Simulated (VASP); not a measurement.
## Fe2P2O7: magnetic orders

Wanted: the lowest of several collinear orders of Fe2P2O7. The start is a cell from a database of measured crystal structures.

Main program and level: VASP 6.6.1; LDA, DFT+U (Fe d 2 eV), spin-polarised from a ferromagnetic start; plane waves and PAW (Fe, P, O), in the first sound run; inputs show where later runs differ.

## 1. Starting point

The cell holds 11 atoms: 2 Fe, 2 P and 7 O. Its edges and angles: a = 4.495 Å, b = 5.258 Å, c = 5.485 Å, α = 103.6°, β = 98.0°, γ = 99.0°.

## 2. Relax in the ferromagnetic state

All later runs share one geometry, relaxed here from a start with parallel moments; where they turned over, the text says so.

File INCAR:

```
SYSTEM = Fe2P2O7
PREC = Normal
ENCUT = 480
EDIFF = 1E-05
NELM = 120
ISMEAR = 0
SIGMA = 0.05
LREAL = .FALSE.
ALGO = Normal
GGA = CA
NBANDS = 54
ISPIN = 2
MAGMOM = 3 3 0 0 0 0 0 0 0 0 0
LDAU = .TRUE.
LDAUTYPE = 2
LDAUL = 2 -1 -1
LDAUU = 2 0 0
LDAUJ = 0 0 0
LDAUPRINT = 1
LASPH = .TRUE.
LMAXMIX = 4
LORBIT = 11
LWAVE = .FALSE.
LCHARG = .FALSE.
KPAR = 2
IBRION = 2
NSW = 30
ISIF = 3
EDIFFG = -0.02
POTIM = 0.4
```

File POSCAR:

```
Fe2P2O7
1.0
    4.4950000000      0.0000000000      0.0000000000
   -0.8239855936      5.1934995808      0.0000000000
   -0.7605921651     -1.4310787690      5.2404915763
Fe P O
2 2 7
Direct
    0.4830000000      0.3197000000      0.6995000000
    0.5170000000      0.6803000000      0.3005000000
    0.0899000000      0.7878000000      0.7890000000
    0.9101000000      0.2122000000      0.2110000000
    0.2782000000      0.6272000000      0.9218000000
    0.7218000000      0.3728000000      0.0782000000
    0.2741000000      0.9379000000      0.6405000000
    0.7259000000      0.0621000000      0.3595000000
    0.2148000000      0.3795000000      0.3701000000
    0.7852000000      0.6205000000      0.6299000000
    0.0000000000      0.0000000000      0.0000000000
```

File KPOINTS:

```
Automatic mesh
0
Gamma
4 4 3
0 0 0
```

The projector-augmented-wave data sets are Fe, P and O (LDA family, release 64).

Launch:

```sh
$ mpirun -np 2 vasp_std
```

The program printed:

```text
[banner, memory and clock lines left out]
running    2 mpi-ranks, on    1 nodes
[...]
LDA part: xc-table for (Slater(with rela. corr.)+CA(PZ))
 , standard interpolation
 POSCAR, INCAR and KPOINTS ok, starting setup
[...]
entering main loop
       N       E                     dE             d eps       ncg     rms          rms(c)
DAV:   1     0.698961934328E+03    0.69896E+03   -0.29068E+04  5616   0.125E+03
DAV:   2    -0.559302362283E+01   -0.70455E+03   -0.63597E+03  5928   0.352E+02
DAV:   3    -0.954707760071E+02   -0.89878E+02   -0.85857E+02  6824   0.145E+02
DAV:   4    -0.989375826878E+02   -0.34668E+01   -0.34091E+01  7352   0.310E+01
[...]
DAV:  17    -0.881528454160E+02   -0.13400E-03   -0.16312E-03  7894   0.221E-01    0.448E-02
DAV:  18    -0.881529091925E+02   -0.63776E-04   -0.14111E-03  7990   0.205E-01    0.226E-02
DAV:  19    -0.881529166198E+02   -0.74273E-05   -0.62545E-05  5872   0.406E-02
   1 F= -.88152917E+02 E0= -.88152917E+02  d E =-.881529E+02  mag=     8.0000
[... from here on, the cycles between the ionic steps are left out ...]
   2 F= -.88201003E+02 E0= -.88201003E+02  d E =-.480862E-01  mag=     8.0000
   3 F= -.88248064E+02 E0= -.88248064E+02  d E =-.951470E-01  mag=     8.0000
   5 F= -.88316138E+02 E0= -.88316138E+02  d E =-.680741E-01  mag=     8.0000
   7 F= -.88327381E+02 E0= -.88327381E+02  d E =-.112430E-01  mag=     8.0000
   9 F= -.88333045E+02 E0= -.88333045E+02  d E =-.566469E-02  mag=     8.0000
  11 F= -.88334802E+02 E0= -.88334802E+02  d E =-.167284E-02  mag=     8.0000
  13 F= -.88337106E+02 E0= -.88337106E+02  d E =-.142938E-02  mag=     8.0000
  15 F= -.88338879E+02 E0= -.88338879E+02  d E =-.122527E-02  mag=     8.0000
  17 F= -.88339783E+02 E0= -.88339783E+02  d E =-.683804E-03  mag=     8.0000
  19 F= -.88341385E+02 E0= -.88341385E+02  d E =-.524857E-03  mag=     8.0000
  21 F= -.88341613E+02 E0= -.88341613E+02  d E =-.753467E-03  mag=     8.0000
  23 F= -.88341946E+02 E0= -.88341946E+02  d E =-.349720E-03  mag=     8.0000
  25 F= -.88343422E+02 E0= -.88343422E+02  d E =-.182620E-02  mag=     8.0000
  27 F= -.88343747E+02 E0= -.88343747E+02  d E =-.324627E-03  mag=     8.0000
  29 F= -.88344116E+02 E0= -.88344116E+02  d E =-.368785E-03  mag=     8.0000
  30 F= -.88344283E+02 E0= -.88344283E+02  d E =-.535894E-03  mag=     8.0000
[...]
opt :   0.5849  next Energy=   -88.344366 (dE=-0.619E-03)
```

Wall time 18 min (2 MPI ranks of Intel Xeon Platinum 8259CL at 2.50GHz (Skylake/Cascade Lake), shared host); peak memory 0.58 GiB.

The logs omit lines about the potential files and the build; timing stands in the text.

From OUTCAR (step 2):

```text
atom =   1  type =  1  l = 2

 onsite density matrix

spin component  1

  0.9826 -0.0032 -0.0179  0.0034 -0.0115
 -0.0032  0.9705 -0.0071 -0.0132 -0.0022
 -0.0179 -0.0071  0.9788  0.0140  0.0180
  0.0034 -0.0132  0.0140  0.9778  0.0004
 -0.0115 -0.0022  0.0180  0.0004  0.9658

spin component  2

  0.1517 -0.0178  0.1160 -0.0856 -0.1390
 -0.0178  0.0619 -0.0486 -0.0004  0.0186
  0.1160 -0.0486  0.5113 -0.2416 -0.2889
 -0.0856 -0.0004 -0.2416  0.2334  0.2009
 -0.1390  0.0186 -0.2889  0.2009  0.3069

 occupancies and eigenvectors

  o =  0.0432  v =  0.0000  0.0000  0.0000  0.0000  0.0000 -0.2733 -0.8490 -0.2711 -0.3412 -0.1210      0.0000  0.0000  0.0000  0.0000  0.0000  0.0000  0.0000  0.0000  0.0000  0.0000
  o =  0.0503  v =  0.0000  0.0000  0.0000  0.0000  0.0000 -0.4972  0.1013 -0.0751  0.4624 -0.7233      0.0000  0.0000  0.0000  0.0000  0.0000  0.0000  0.0000  0.0000  0.0000  0.0000
  o =  0.0997  v =  0.0000  0.0000  0.0000  0.0000  0.0000  0.5038 -0.4972  0.1959  0.6787 -0.0024      0.0000  0.0000  0.0000  0.0000  0.0000  0.0000  0.0000  0.0000  0.0000  0.0000
  o =  0.1496  v =  0.0000  0.0000  0.0000  0.0000  0.0000  0.6026  0.1369 -0.6334 -0.1658 -0.4353      0.0000  0.0000  0.0000  0.0000  0.0000  0.0000  0.0000  0.0000  0.0000  0.0000
  o =  0.9224  v =  0.0000  0.0000  0.0000  0.0000  0.0000 -0.2472  0.0554 -0.6938  0.4262  0.5223      0.0000  0.0000  0.0000  0.0000  0.0000  0.0000  0.0000  0.0000  0.0000  0.0000
  o =  0.9499  v = -0.1795  0.0446 -0.6665  0.3689  0.6209  0.0000  0.0000  0.0000  0.0000  0.0000      0.0000  0.0000  0.0000  0.0000  0.0000  0.0000  0.0000  0.0000  0.0000  0.0000
  o =  0.9607  v = -0.5040 -0.7124 -0.3156 -0.1836 -0.3243  0.0000  0.0000  0.0000  0.0000  0.0000      0.0000  0.0000  0.0000  0.0000  0.0000  0.0000  0.0000  0.0000  0.0000  0.0000
  o =  0.9617  v = -0.4109  0.4492 -0.0888  0.5446 -0.5700  0.0000  0.0000  0.0000  0.0000  0.0000      0.0000  0.0000  0.0000  0.0000  0.0000  0.0000  0.0000  0.0000  0.0000  0.0000
  o =  0.9914  v =  0.5320 -0.5006  0.0497  0.6641 -0.1513  0.0000  0.0000  0.0000  0.0000  0.0000      0.0000  0.0000  0.0000  0.0000  0.0000  0.0000  0.0000  0.0000  0.0000  0.0000
  o =  1.0118  v = -0.5117 -0.1951  0.6677  0.3044  0.4019  0.0000  0.0000  0.0000  0.0000  0.0000      0.0000  0.0000  0.0000  0.0000  0.0000  0.0000  0.0000  0.0000  0.0000  0.0000

atom =   2  type =  1  l = 2

 onsite density matrix

spin component  1

spin component  2

 occupancies and eigenvectors

 spin component 1
 k-point     1 :       0.0000    0.0000    0.0000
  band No.  band energies     occupation
    ...
     34       2.7095      1.00000
     35       2.8741      1.00000
     36       3.0237      1.00000
     37       3.1114      1.00000
     38       3.6368      1.00000
     39       7.6676      0.00000
     40      11.0219      0.00000
     41      11.1735      0.00000
     42      11.2209      0.00000
     43      11.7120      0.00000
    ...

 k-point     2 :       0.2500   -0.0000    0.0000
  band No.  band energies     occupation
    ...
     34       2.8802      1.00000
     35       2.9211      1.00000
     36       3.1434      1.00000
     37       3.2360      1.00000
     38       3.9248      1.00000
     39       8.5601      0.00000
     40      11.0151      0.00000
     41      11.0760      0.00000
     42      11.4296      0.00000
     43      11.8004      0.00000
    ...

  Total       -0.1349195     -0.2240017     -0.0017855      0.0124331     -0.0420914     -0.0272929
  in kB       -1.8561113     -3.0816303     -0.0245633      0.1710441     -0.5790580     -0.3754734
  external PRESSURE =      -1.6541016 kB  Pullay stress =       0.0000000 kB

 POSITION                                       TOTAL-FORCE (eV/Angst)
 -----------------------------------------------------------------------------------
      1.39175      0.63581      3.57742        -0.008846     -0.031709      0.016027
      1.52131      3.06335      1.56080         0.008846      0.031709     -0.016027
     -0.78712      2.87498      4.00793         0.001998      0.020556      0.033287
      3.70018      0.82417      1.13030        -0.001998     -0.020556     -0.033287
      0.08487      1.85201      4.72294        -0.012475      0.019255     -0.026024
      2.82818      1.84715      0.41529         0.012475     -0.019255      0.026024
      0.03773      3.87633      3.21542         0.005758     -0.013995     -0.005021
      2.87532     -0.17717      1.92280        -0.005758      0.013995      0.005021
      0.37045      1.43868      1.92528        -0.003770     -0.004654     -0.008323
      2.54261      2.26048      3.21294         0.003770      0.004654      0.008323
      0.00000      0.00000      0.00000         0.000000     -0.000000     -0.000000
 -----------------------------------------------------------------------------------
    total drift:                                0.000000      0.000000     -0.000000

  FREE ENERGIE OF THE ION-ELECTRON SYSTEM (eV)
  ---------------------------------------------------
  free  energy   TOTEN  =       -88.3442828245 eV

  energy  without entropy=      -88.3442828245  energy(sigma->0) =      -88.34428282

 magnetization (x)
# of ion       s       p       d       tot
------------------------------------------
    1        0.016   0.021   3.607   3.644
    2        0.016   0.021   3.607   3.644
    3        0.005   0.014   0.000   0.019
    4        0.005   0.014   0.000   0.019
    5        0.010   0.058   0.000   0.069
    6        0.010   0.058   0.000   0.069
    7        0.008   0.058   0.000   0.066
    8        0.008   0.058   0.000   0.066
    9        0.011   0.058   0.000   0.069
   10        0.011   0.058   0.000   0.069
   11        0.002   0.009   0.000   0.011
--------------------------------------------------
tot          0.104   0.427   7.215   7.746

[... 24 further parts left out ...]
[key lines of the parts left out:]
E-fermi :   5.4624
```

Relaxation path (22 of 30):

```csv
step,energy less that of the first step (eV),largest force (eV/Å),pressure (GPa),volume (Å³)
1,0.0000,1.2103,-3.71,122.34
2,-0.0481,2.4872,-1.22,118.72
4,-0.1597,0.4534,0.43,116.90
5,-0.1632,0.3034,-0.20,117.51
7,-0.1745,0.3326,0.81,117.08
8,-0.1791,0.1553,0.33,117.16
9,-0.1801,0.1742,0.07,117.21
11,-0.1819,0.1274,-0.23,117.26
12,-0.1828,0.1304,-0.54,117.30
13,-0.1842,0.0653,-0.31,117.15
15,-0.1860,0.0591,0.11,116.82
16,-0.1862,0.0648,0.23,116.72
18,-0.1879,0.1021,-0.13,116.89
19,-0.1885,0.0499,-0.14,116.89
20,-0.1886,0.1532,-0.18,116.89
22,-0.1887,0.0646,-0.16,116.89
23,-0.1890,0.0557,-0.15,116.85
24,-0.1899,0.0475,-0.05,116.74
26,-0.1908,0.0766,-0.08,116.52
27,-0.1908,0.0804,-0.08,116.52
29,-0.1912,0.0843,-0.22,116.44
30,-0.1914,0.0392,-0.17,116.46
```

```csv
cell as run,before,after,change
a (Å),4.495,4.449,-1.0 %
b (Å),5.258,5.167,-1.7 %
c (Å),5.485,5.366,-2.2 %
α (°),103.65,103.92,+0.3 %
β (°),97.97,97.57,-0.4 %
γ (°),99.02,98.86,-0.2 %
volume (Å³/atom),11.12,10.59,-4.8 %
```

The atoms that moved most (Å, as changes of fractional coordinates times the final cell):

```csv
atom,dx,dy,dz,length
O7,0.042,-0.008,-0.065,0.078
O8,-0.042,0.008,0.065,0.078
O5,0.026,-0.049,-0.002,0.055
O6,-0.026,0.049,0.002,0.055
P3,0.024,-0.032,-0.031,0.050
P4,-0.024,0.032,0.031,0.050
O10,0.009,-0.023,-0.027,0.037
O9,-0.009,0.023,0.027,0.037
```

The relaxed structure:

```
Fe P O
1.0
     4.44891    0.00850    0.02212
    -0.80592    5.10406   -0.00880
    -0.72994   -1.41340    5.12490
Fe P O
2 2 7
Direct
  0.48446 0.31663 0.69650
  0.51554 0.68337 0.30350
  0.09283 0.77994 0.78299
  0.90717 0.22006 0.21701
  0.28212 0.61753 0.92141
  0.71788 0.38247 0.07859
  0.28047 0.93284 0.62780
  0.71953 0.06716 0.37220
  0.21469 0.38547 0.37541
  0.78531 0.61453 0.62459
  0.00000 0.00000 0.00000
```

The run used up its steps with a largest force of 0.04 eV/Å at its last finished step, so it is continued.

(Part 1 of 5 ends here.)

[Lines on the potential files, build, host, timing and source positions are cut from VASP's logs without a mark.]

[Logs are printed without paths, hosts, clocks, repeated set-up lines and the standing remarks that a program may print on its own settings, such as how far it seeks lower states.]

[Hosts, paths, dates, database ids (printed as entryN), source tags and the programs' standing remarks are cut or masked in the printed files.]

[In band tables of VASP the shares of atoms and orbitals are scaled to a sum of 1 inside the atoms' spheres.]

[Runs that stopped without an error message from VASP are left out.]
